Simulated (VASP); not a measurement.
# TaAgO3: the band gap up a ladder of functionals, part 5 of 5

Aim: the band gap of TaAgO3 at many levels of theory on one cell, with the cost of each. The start is a cell from a database of measured crystal structures.

VASP 6.6.1, plane waves and PAW; the level of theory is named at each step.

So far, least gap on mesh and path (eV): step 2 (bands, level LDA, k 3×3×3) 1.90; step 5 (bands, level TB-mBJ, k 3×3×3) 2.57; step 6 (bands, level AM05, k 3×3×3) 1.96; step 7 (bands, level SCAN, k 3×3×3) 2.32; step 9 (bands, level HSE06, k 3×3×3) 3.46.

### 10. Bands with PBEsol + SOC

This step: PBEsol, spin-orbit coupling; plane waves and PAW (Ta_pv, Ag, O) (VASP 6.6.1).

Spin-orbit coupling needs spinors and the noncollinear program, where each band holds one electron.

INCAR reads:

```
SYSTEM = TaAgO3
PREC = Accurate
ENCUT = 520
EDIFF = 1E-06
NELM = 100
ISMEAR = 0
SIGMA = 0.02
LREAL = .FALSE.
ALGO = Normal
GGA = PS
LNONCOLLINEAR = .TRUE.
MAGMOM = 0 0 0 0 0 0 0 0 0 0 0 0 0 0 0 0 0 0 0 0 0 0 0 0 0 0 0 0 0 0
NBANDS = 100
GGA_COMPAT = .FALSE.
LASPH = .TRUE.
LSORBIT = .TRUE.
LMAXMIX = 4
LORBIT = 11
LWAVE = .FALSE.
LCHARG = .FALSE.
KPAR = 8
```

POSCAR reads:

```
TaAgO3
1.0
    2.7640500000      1.5958250116      4.5719666667
   -2.7640500000      1.5958250116      4.5719666667
    0.0000000000     -3.1916500231      4.5719666667
Ta Ag O
2 2 6
Direct
    0.0000000000      0.0000000000      0.0000000000
    0.5000000000      0.5000000000      0.5000000000
    0.2492000000      0.2492000000      0.2492000000
    0.7492000000      0.7492000000      0.7492000000
    0.8108000000      0.7009000000      0.2413000000
    0.2413000000      0.8108000000      0.7009000000
    0.7009000000      0.2413000000      0.8108000000
    0.7413000000      0.2009000000      0.3108000000
    0.2009000000      0.3108000000      0.7413000000
    0.3108000000      0.7413000000      0.2009000000
```

KPOINTS reads:

```
Automatic mesh
0
Gamma
4 4 4
0 0 0
```

KPOINTS_OPT reads:

```
Line mode
12
Line-mode
Reciprocal
  0.00000000   0.00000000   0.00000000 GAMMA
  0.50000000   0.00000000   0.00000000 L

  0.50000000   0.00000000   0.00000000 L
  0.50000000   0.24788857  -0.24788857 B1

  0.75211143   0.50000000   0.24788857 B
  0.50000000   0.50000000   0.50000000 Z

  0.50000000   0.50000000   0.50000000 Z
  0.00000000   0.00000000   0.00000000 GAMMA

  0.00000000   0.00000000   0.00000000 GAMMA
  0.37394429   0.00000000  -0.37394429 X

  0.62605571   0.37394429   0.00000000 Q
  0.50000000   0.50000000   0.00000000 F

  0.50000000   0.50000000   0.00000000 F
  0.62605571   0.62605571   0.24788857 P1

  0.62605571   0.62605571   0.24788857 P1
  0.50000000   0.50000000   0.50000000 Z

  0.50000000   0.00000000   0.00000000 L
  0.75211143   0.37394429   0.37394429 P
```

PAW data sets: Ta_pv, Ag and O (PBE family, release 64).

Command:

```
$ mpirun -np 8 vasp_ncl
```

Output:

```text
[banner, memory and clock lines left out]
running    8 mpi-ranks, on    1 nodes
[...]
[... a notice as in an earlier step ...]

 [... a notice as in an earlier step ...]

 LDA part: xc-table for (Slater+PW92), standard interpolation
 POSCAR, INCAR and KPOINTS ok, starting setup
[...]
entering main loop
       N       E                     dE             d eps       ncg     rms          rms(c)
DAV:   1     0.749367186502E+03    0.74937E+03   -0.43231E+04  4000   0.163E+03
DAV:   2    -0.275674774487E+02   -0.77693E+03   -0.73416E+03  4392   0.449E+02
DAV:   3    -0.976460286738E+02   -0.70079E+02   -0.69053E+02  4612   0.136E+02
DAV:   4    -0.991088231941E+02   -0.14628E+01   -0.14555E+01  4512   0.205E+01
[...]
DAV:  13    -0.841436698787E+02    0.22676E-04   -0.92805E-05  4436   0.454E-02    0.249E-02
DAV:  14    -0.841436723921E+02   -0.25134E-05   -0.13934E-05  4212   0.202E-02    0.624E-03
DAV:  15    -0.841436717402E+02    0.65192E-06   -0.81486E-07  2772   0.660E-03
   1 F= -.84143672E+02 E0= -.84143672E+02  d E =-.441272E-18  mag=     0.0000     0.0000    -0.0000
 Start KPOINTS_OPT (optional k-point list driver)
k-point batch [1-20\108]
       N       E                     dE             ncg
DAV:   1     0.701350162993E+04   -0.15213E+05     4000
DAV:   2    -0.790076782350E+04   -0.14914E+05     4400
DAV:   3    -0.912928575881E+04   -0.12285E+04     4644
DAV:   4    -0.915813075096E+04   -0.28845E+02     4376
[...]
DAV:   8    -0.915875590094E+04   -0.29425E-04     3972
DAV:   9    -0.915875590257E+04   -0.16296E-05     3012
DAV:  10    -0.915875590268E+04   -0.11297E-06     2468
[...]
k-point batch [101-108\108]
       N       E                     dE             ncg
DAV:   1     0.231191594067E+05   -0.12352E+05     1600
DAV:   2     0.171252547272E+05   -0.59939E+04     1744
DAV:   3     0.166253866630E+05   -0.49987E+03     1844
DAV:   4     0.166121799130E+05   -0.13207E+02     1816
DAV:   5     0.166118677729E+05   -0.31214E+00     1912
DAV:   6     0.166118590935E+05   -0.86794E-02     1856
DAV:   7     0.166118587302E+05   -0.36330E-03     1928
DAV:   8     0.166118587180E+05   -0.12195E-04     1672
DAV:   9     0.166118587174E+05   -0.63575E-06     1288
```

The job ended after 6.6 min (8 MPI ranks of Intel Xeon 6975P-C (Granite Rapids), shared host; peak memory 7.5 GiB; 49 min of CPU time).

Parts of OUTCAR (step 10):

```text
  Total        0.5142052      0.5142052      1.1156267     -0.0000000      0.0000000      0.0000000
  in kB        6.8086586      6.8086586     14.7721600     -0.0000000      0.0000000      0.0000000
  external PRESSURE =       9.4631591 kB  Pullay stress =       0.0000000 kB

 POSITION                                       TOTAL-FORCE (eV/Angst)
 -----------------------------------------------------------------------------------
      0.00000      0.00000      0.00000        -0.000000      0.000000      0.359543
      0.00000      0.00000      6.85795        -0.000000      0.000000      0.359543
      0.00000      0.00000      3.41800        -0.000000     -0.000000     -0.019197
      0.00000      0.00000     10.27595        -0.000000     -0.000000     -0.019197
      0.30377      1.64226      8.01466         0.215809     -0.747587     -0.113449
     -1.57413     -0.55806      8.01466         0.539525      0.560690     -0.113449
      1.27036     -1.08420      8.01466        -0.755334      0.186897     -0.113449
      1.49369      0.51162      5.72867         0.755334      0.186897     -0.113449
     -0.30377     -1.54939      5.72867        -0.215809     -0.747587     -0.113449
     -1.18992      1.03777      5.72867        -0.539525      0.560690     -0.113449
 -----------------------------------------------------------------------------------
    total drift:                                0.000000      0.000000     -0.001604

  FREE ENERGIE OF THE ION-ELECTRON SYSTEM (eV)
  ---------------------------------------------------
  free  energy   TOTEN  =       -84.1436717402 eV

  energy  without entropy=      -84.1436717402  energy(sigma->0) =      -84.14367174

 magnetization (x)
# of ion       s       p       d       tot
------------------------------------------
    1        0.000  -0.000   0.000  -0.000
    2        0.000  -0.000   0.000   0.000
    3        0.000   0.000   0.000   0.000
    4       -0.000   0.000   0.000   0.000
    5       -0.000  -0.000   0.000  -0.000
    6        0.000   0.000   0.000   0.000
    7        0.000   0.000   0.000   0.000
    8        0.000   0.000   0.000   0.000
    9       -0.000  -0.000   0.000  -0.000
   10        0.000   0.000   0.000   0.000
--------------------------------------------------
tot          0.000  -0.000   0.000  -0.000

 magnetization (y)
# of ion       s       p       d       tot
------------------------------------------
    1        0.000   0.000   0.000   0.000
    2       -0.000  -0.000  -0.000  -0.000
    3        0.000   0.000  -0.000   0.000
    4       -0.000  -0.000   0.000  -0.000
    5       -0.000  -0.000   0.000  -0.000
    6       -0.000  -0.000   0.000  -0.000
    7        0.000   0.000   0.000   0.000
    8       -0.000  -0.000   0.000  -0.000
    9        0.000   0.000   0.000   0.000
   10        0.000   0.000   0.000   0.000
--------------------------------------------------
tot          0.000  -0.000   0.000  -0.000

 magnetization (z)
# of ion       s       p       d       tot
------------------------------------------
    1        0.000   0.000   0.000   0.000
    2       -0.000  -0.000  -0.000  -0.000
    3        0.000   0.000  -0.000   0.000
    4       -0.000  -0.000   0.000  -0.000
    5        0.000   0.000   0.000   0.000
    6        0.000   0.000   0.000   0.000
    7        0.000   0.000   0.000   0.000
    8       -0.000  -0.000   0.000  -0.000
    9       -0.000  -0.000   0.000  -0.000
   10       -0.000  -0.000   0.000  -0.000
--------------------------------------------------
tot          0.000  -0.000  -0.000  -0.000

[... 1 part as in an earlier step ...]

[... 2 further parts left out ...]
[key lines of the parts left out:]
E-fermi :   4.0034
```

Electronic bands along the path, in eV, zero at the valence-band top; v1 is the highest filled band, c1 the lowest empty one:

```csv
point,v4,v3,v2,v1,c1,c2,c3,c4
Γ,-0.25,-0.25,-0.16,-0.16,1.90,1.90,1.96,1.96
0.45 of the way,-0.26,-0.25,-0.12,-0.11,2.28,2.31,2.50,2.51
L,-0.07,-0.07,-0.07,-0.07,3.37,3.37,3.41,3.41
0.45 of the way,-0.19,-0.19,-0.16,-0.16,3.36,3.36,3.41,3.41
B1,-0.22,-0.22,-0.16,-0.16,3.15,3.15,3.24,3.24
jump to B,-0.22,-0.22,-0.16,-0.16,3.15,3.15,3.24,3.24
0.45 of the way,-0.26,-0.26,-0.21,-0.21,3.29,3.29,3.39,3.39
Z,-0.22,-0.22,-0.22,-0.22,3.34,3.34,3.34,3.34
0.55 of the way,-0.16,-0.14,-0.13,-0.13,2.17,2.17,2.60,2.61
Γ,-0.25,-0.25,-0.16,-0.16,1.90,1.90,1.96,1.96
0.45 of the way,-0.24,-0.23,-0.13,-0.13,2.51,2.56,2.64,2.75
X,-0.23,-0.21,-0.10,-0.05,2.61,2.62,3.81,3.82
jump to Q,-0.23,-0.21,-0.10,-0.05,2.61,2.62,3.81,3.82
0.45 of the way,-0.19,-0.17,-0.08,-0.02,2.13,2.14,3.89,3.91
F,-0.18,-0.18,-0.02,-0.02,1.88,1.88,3.91,3.91
0.45 of the way,-0.18,-0.18,-0.04,-0.04,2.07,2.07,3.91,3.92
P1,-0.23,-0.22,-0.07,-0.07,2.62,2.62,3.84,3.85
0.55 of the way,-0.30,-0.28,-0.16,-0.16,3.26,3.26,3.56,3.57
Z,-0.22,-0.22,-0.22,-0.22,3.34,3.34,3.34,3.34
jump to L,-0.07,-0.07,-0.07,-0.07,3.37,3.37,3.41,3.41
0.45 of the way,-0.20,-0.20,0.00,0.00,3.25,3.26,3.51,3.54
P,-0.23,-0.22,-0.07,-0.07,2.62,2.62,3.84,3.85
```

Of the projections kept (Ta, Ag, O), the largest for each band there; the rest of the weight can lie on other orbitals:

```csv
point,v4,v3,v2,v1,c1,c2,c3,c4
Γ,O 0.71,O 0.71,O 0.65,O 0.65,Ta 0.84,Ta 0.84,Ta 0.91,Ta 0.91
L,Ag 0.62,Ag 0.62,Ag 0.62,Ag 0.62,Ta 0.76,Ta 0.76,Ta 0.76,Ta 0.76
B1,Ag 0.65,Ag 0.65,Ag 0.63,Ag 0.63,Ta 0.78,Ta 0.78,Ta 0.79,Ta 0.79
B,Ag 0.65,Ag 0.65,Ag 0.63,Ag 0.63,Ta 0.78,Ta 0.78,Ta 0.79,Ta 0.79
Z,Ag 0.59,Ag 0.59,Ag 0.59,Ag 0.59,Ta 0.76,Ta 0.76,Ta 0.76,Ta 0.76
Γ,O 0.71,O 0.71,O 0.65,O 0.65,Ta 0.84,Ta 0.84,Ta 0.91,Ta 0.91
```

The gap is 1.88 eV, indirect. The direct gap lies only 0.019 eV higher. Against PBEsol that is -0.07 eV, on another mesh; this run took 10 times the core time.

### 11. Bands with TB-mBJ + SOC

This step: TB-mBJ, spin-orbit coupling; plane waves and PAW (Ta_pv, Ag, O) (VASP 6.6.1).

Edit INCAR of step 10 so:

```diff
@@ -4,3 +4,3 @@
 EDIFF = 1E-06
-NELM = 100
+NELM = 150
 ISMEAR = 0
@@ -9,3 +9,4 @@
 ALGO = Normal
-GGA = PS
+METAGGA = MBJ
+LASPH = .TRUE.
 LNONCOLLINEAR = .TRUE.
@@ -14,3 +15,2 @@
 GGA_COMPAT = .FALSE.
-LASPH = .TRUE.
 LSORBIT = .TRUE.
```

POSCAR is that of step 10.

KPOINTS is that of step 10.

KPOINTS_OPT is that of step 10.

Command:

```
$ mpirun -np 8 vasp_ncl
```

Output:

```text
[banner, memory and clock lines left out]
running    8 mpi-ranks, on    1 nodes
[...]
[... a notice as in an earlier step ...]

 [... a notice as in an earlier step ...]

 LDA part: xc-table for (None), standard interpolation
 POSCAR, INCAR and KPOINTS ok, starting setup
[...]
entering main loop
       N       E                     dE             d eps       ncg     rms          rms(c)
DAV:   1     0.295825124891E+04    0.29583E+04   -0.42865E+04  4000   0.163E+03
DAV:   2     0.218471931217E+04   -0.77353E+03   -0.73163E+03  4364   0.447E+02
DAV:   3     0.211178236320E+04   -0.72937E+02   -0.71705E+02  4592   0.138E+02
DAV:   4     0.211014292195E+04   -0.16394E+01   -0.16291E+01  4544   0.215E+01
[...]
DAV:  30     0.213297758925E+04   -0.10641E-02   -0.23038E-07  2188   0.337E-03    0.515E-03
DAV:  31     0.213297771921E+04    0.12996E-03   -0.89165E-08  2132   0.195E-03    0.568E-03
DAV:  32     0.213297772016E+04    0.94278E-06   -0.25997E-08  2132   0.133E-03
   1 F= 0.21329777E+04 E0= 0.21329777E+04  d E =-.857817E-26  mag=    -0.0000    -0.0000    -0.0000
 Start KPOINTS_OPT (optional k-point list driver)
k-point batch [1-20\108]
       N       E                     dE             ncg
DAV:   1     0.935135143227E+04   -0.12875E+05     4000
DAV:   2    -0.606449861075E+04   -0.15416E+05     4408
DAV:   3    -0.725813549356E+04   -0.11936E+04     4524
DAV:   4    -0.728623180018E+04   -0.28096E+02     4492
DAV:   5    -0.728723465424E+04   -0.10029E+01     5716
DAV:   6    -0.728724682957E+04   -0.12175E-01     4616
DAV:   7    -0.728724739945E+04   -0.56988E-03     5964
DAV:   8    -0.728724741067E+04   -0.11220E-04     4008
DAV:   9    -0.728724741129E+04   -0.61961E-06     3028
[...]
k-point batch [101-108\108]
       N       E                     dE             ncg
DAV:   1     0.240487455524E+05   -0.11422E+05     1600
DAV:   2     0.178604776040E+05   -0.61883E+04     1760
DAV:   3     0.173766463737E+05   -0.48383E+03     1816
DAV:   4     0.173648624260E+05   -0.11784E+02     1824
DAV:   5     0.173644251956E+05   -0.43723E+00     2296
DAV:   6     0.173644212246E+05   -0.39710E-02     1852
DAV:   7     0.173644210149E+05   -0.20962E-03     2432
DAV:   8     0.173644210123E+05   -0.26363E-05     1556
DAV:   9     0.173644210122E+05   -0.12205E-06     1232
```

Run time: 11 min. Hardware: 8 MPI ranks; peak memory 7.8 GiB.

Parts of OUTCAR (step 11):

```text
  Total     -141.8780146   -141.8780146   -141.6618420      0.0000000     -0.0000000      0.0000000
  in kB    -1878.6255155  -1878.6255155  -1875.7631451      0.0000000     -0.0000000      0.0000000
  external PRESSURE =   -1877.6713921 kB  Pullay stress =       0.0000000 kB

 POSITION                                       TOTAL-FORCE (eV/Angst)
 -----------------------------------------------------------------------------------
      0.00000      0.00000      0.00000         0.000000      0.000000      1.530313
      0.00000      0.00000      6.85795         0.000000      0.000000      1.530313
      0.00000      0.00000      3.41800         0.000000     -0.000000     -0.027207
      0.00000      0.00000     10.27595         0.000000     -0.000000     -0.027207
      0.30377      1.64226      8.01466        -0.138173     -1.198651     -0.501035
     -1.57413     -0.55806      8.01466         1.107148      0.479664     -0.501035
      1.27036     -1.08420      8.01466        -0.968976      0.718987     -0.501035
      1.49369      0.51162      5.72867         0.968976      0.718987     -0.501035
     -0.30377     -1.54939      5.72867         0.138173     -1.198651     -0.501035
     -1.18992      1.03777      5.72867        -1.107148      0.479664     -0.501035
 -----------------------------------------------------------------------------------
    total drift:                                0.000000      0.000000      1.209274

  FREE ENERGIE OF THE ION-ELECTRON SYSTEM (eV)
  ---------------------------------------------------
  free  energy   TOTEN  =      2132.9777201569 eV

  energy  without entropy=     2132.9777201569  energy(sigma->0) =     2132.97772016

 magnetization (x)
# of ion       s       p       d       tot
------------------------------------------
    1        0.000   0.000   0.000   0.000
    2        0.000   0.000   0.000   0.000
    3        0.000   0.000   0.000   0.000
    4        0.000   0.000   0.000   0.000
    5       -0.000  -0.000   0.000  -0.000
    6       -0.000  -0.000   0.000  -0.000
    7        0.000   0.000   0.000   0.000
    8        0.000   0.000   0.000   0.000
    9       -0.000  -0.000   0.000  -0.000
   10       -0.000  -0.000   0.000  -0.000
--------------------------------------------------
tot         -0.000  -0.000   0.000   0.000

 magnetization (y)
# of ion       s       p       d       tot
------------------------------------------
    1        0.000   0.000   0.000   0.000
    2       -0.000  -0.000  -0.000  -0.000
    3       -0.000  -0.000   0.000   0.000
    4        0.000   0.000  -0.000  -0.000
    5        0.000   0.000   0.000   0.000
    6       -0.000  -0.000   0.000  -0.000
    7       -0.000  -0.000   0.000  -0.000
    8        0.000   0.000   0.000   0.000
    9       -0.000  -0.000   0.000  -0.000
   10        0.000   0.000   0.000   0.000
--------------------------------------------------
tot          0.000   0.000  -0.000   0.000

 magnetization (z)
# of ion       s       p       d       tot
------------------------------------------
    1        0.000   0.000   0.000   0.000
    2       -0.000  -0.000  -0.000  -0.000
    3       -0.000  -0.000   0.000   0.000
    4        0.000   0.000  -0.000  -0.000
    5       -0.000  -0.000   0.000  -0.000
    6       -0.000  -0.000   0.000  -0.000
    7       -0.000  -0.000   0.000  -0.000
    8        0.000   0.000   0.000   0.000
    9        0.000   0.000   0.000   0.000
   10        0.000   0.000   0.000   0.000
--------------------------------------------------
tot          0.000   0.000   0.000   0.000

[... 2 parts as in an earlier step ...]

[... 1 further part left out ...]
[key lines of the parts left out:]
E-fermi :   5.6990
```

Electronic bands along the path, in eV, zero at the valence-band top; v1 is the highest filled band, c1 the lowest empty one:

```csv
point,v4,v3,v2,v1,c1,c2,c3,c4
Γ,-0.51,-0.51,-0.36,-0.36,2.41,2.41,2.43,2.43
0.45 of the way,-0.27,-0.26,-0.23,-0.22,2.87,2.89,2.93,2.93
L,-0.07,-0.07,-0.06,-0.06,4.05,4.05,4.07,4.07
0.45 of the way,-0.14,-0.14,-0.11,-0.11,3.75,3.75,3.82,3.82
B1,-0.14,-0.14,-0.12,-0.12,3.49,3.49,3.58,3.58
jump to B,-0.14,-0.14,-0.12,-0.12,3.49,3.49,3.58,3.58
0.45 of the way,-0.21,-0.21,-0.19,-0.19,3.67,3.67,3.77,3.77
Z,-0.24,-0.24,-0.24,-0.24,4.06,4.06,4.06,4.06
0.55 of the way,-0.31,-0.29,-0.28,-0.28,2.85,2.85,2.98,2.99
Γ,-0.51,-0.51,-0.36,-0.36,2.41,2.41,2.43,2.43
0.45 of the way,-0.22,-0.22,-0.19,-0.18,2.95,2.97,3.14,3.16
X,-0.18,-0.17,-0.09,-0.05,3.05,3.05,4.11,4.11
jump to Q,-0.18,-0.17,-0.09,-0.05,3.05,3.05,4.11,4.11
0.45 of the way,-0.14,-0.14,-0.05,-0.01,2.62,2.62,4.20,4.21
F,-0.12,-0.12,0.00,0.00,2.41,2.41,4.21,4.21
0.45 of the way,-0.13,-0.13,-0.02,-0.02,2.56,2.56,4.21,4.22
P1,-0.18,-0.17,-0.06,-0.06,3.05,3.05,4.12,4.14
0.55 of the way,-0.24,-0.23,-0.19,-0.19,3.71,3.71,4.02,4.03
Z,-0.24,-0.24,-0.24,-0.24,4.06,4.06,4.06,4.06
jump to L,-0.07,-0.07,-0.06,-0.06,4.05,4.05,4.07,4.07
0.45 of the way,-0.14,-0.13,-0.03,-0.02,3.69,3.70,3.99,4.01
P,-0.18,-0.17,-0.06,-0.06,3.05,3.05,4.12,4.14
```

Of the projections kept (Ta, Ag, O), the largest for each band there; the rest of the weight can lie on other orbitals:

```csv
point,v4,v3,v2,v1,c1,c2,c3,c4
Γ,Ag 0.92,Ag 0.92,Ag 0.70,Ag 0.70,Ta 0.95,Ta 0.95,Ta 0.94,Ta 0.94
L,Ag 0.80,Ag 0.80,Ag 0.80,Ag 0.80,Ta 0.86,Ta 0.86,Ta 0.85,Ta 0.85
B1,Ag 0.84,Ag 0.84,Ag 0.83,Ag 0.83,Ta 0.85,Ta 0.85,Ta 0.85,Ta 0.85
B,Ag 0.84,Ag 0.84,Ag 0.83,Ag 0.83,Ta 0.85,Ta 0.85,Ta 0.85,Ta 0.85
Z,Ag 0.81,Ag 0.81,Ag 0.81,Ag 0.81,Ta 0.86,Ta 0.86,Ta 0.86,Ta 0.86
Γ,Ag 0.92,Ag 0.92,Ag 0.70,Ag 0.70,Ta 0.95,Ta 0.95,Ta 0.94,Ta 0.94
```

The gap is 2.41 eV, indirect. The direct gap lies only 0.003 eV higher. Against TB-mBJ that is -0.16 eV, on another mesh; this run took 9.2 times the core time.

### 12. The ladder as a table

This step: ladder of functionals on one cell; plane waves and PAW (VASP 6.6.1).

This step runs nothing: it gathers the runs above.

A gap of 0 means none; cost is the wall time of each run, as given at its step, times its ranks, without the set-up around it. Results by level, by row:

```csv
level,gap (eV),least direct gap (eV),pressure (GPa),cost (core minutes)
LDA,1.899,1.992,-4.03,5.47
PBEsol,1.948,2.04,0.78,5.2
r2SCAN,2.371,2.454,2.61,18
TB-mBJ,2.568,2.601,-,9.2
AM05,1.957,2.048,1.06,5.73
SCAN,2.318,2.402,0.33,23.7
HSE06,3.459,3.56,-,319
PBEsol + SOC,1.878,1.897,0.95,52.8
TB-mBJ + SOC,2.406,2.409,-,84.3
```

### 13. What came out

- gap, LDA: 1.90 eV
- gap, PBEsol: 1.95 eV
- gap, r2SCAN: 2.37 eV
- gap, TB-mBJ: 2.57 eV
- gap, AM05: 1.96 eV
- gap, SCAN: 2.32 eV
- gap, HSE06: 3.46 eV
- gap, PBEsol + SOC: 1.88 eV
- gap, TB-mBJ + SOC: 2.41 eV

What this shows: For TaAgO3, without spin-orbit coupling, the functional decides between a gap of 1.90 eV (LDA) and 3.46 eV (HSE06), while across these levels the cost spans a factor of 61. HSE06 moves the gap by +1.51 eV from PBEsol, at about 61 times the core time, though on fewer points of the path. Spin-orbit coupling changes the PBEsol gap by -0.07 eV (the two runs use different meshes). Adding the spin-orbit shift of PBEsol (-0.07 eV) to levels run without it gives estimates of 3.39 eV for HSE06; the shift need not carry over unchanged. TB-mBJ lands -0.89 eV from HSE06 at 2.9 % of its cost. All levels use one geometry, and one mesh but for spin-orbit runs, kept coarse to afford the hybrids, so no gap here is fully converged. Costs come from a shared host, and the hybrids use PRECFOCK = Fast. These are single-particle gaps of a static lattice, without excitons or temperature.

[Lines on the potential files, build, host, timing and source positions are cut from VASP's logs without a mark.]

[Logs are printed without paths, hosts, clocks, repeated set-up lines and the standing remarks that a program may print on its own settings, such as how far it seeks lower states.]

[Hosts, paths, dates, database ids (printed as entryN), source tags and the programs' standing remarks are cut or masked in the printed files.]

[A measured line is paired with the nearest computed mode of its activity, which favours agreement.]

[In band tables of VASP the shares of atoms and orbitals are scaled to a sum of 1 inside the atoms' spheres.]
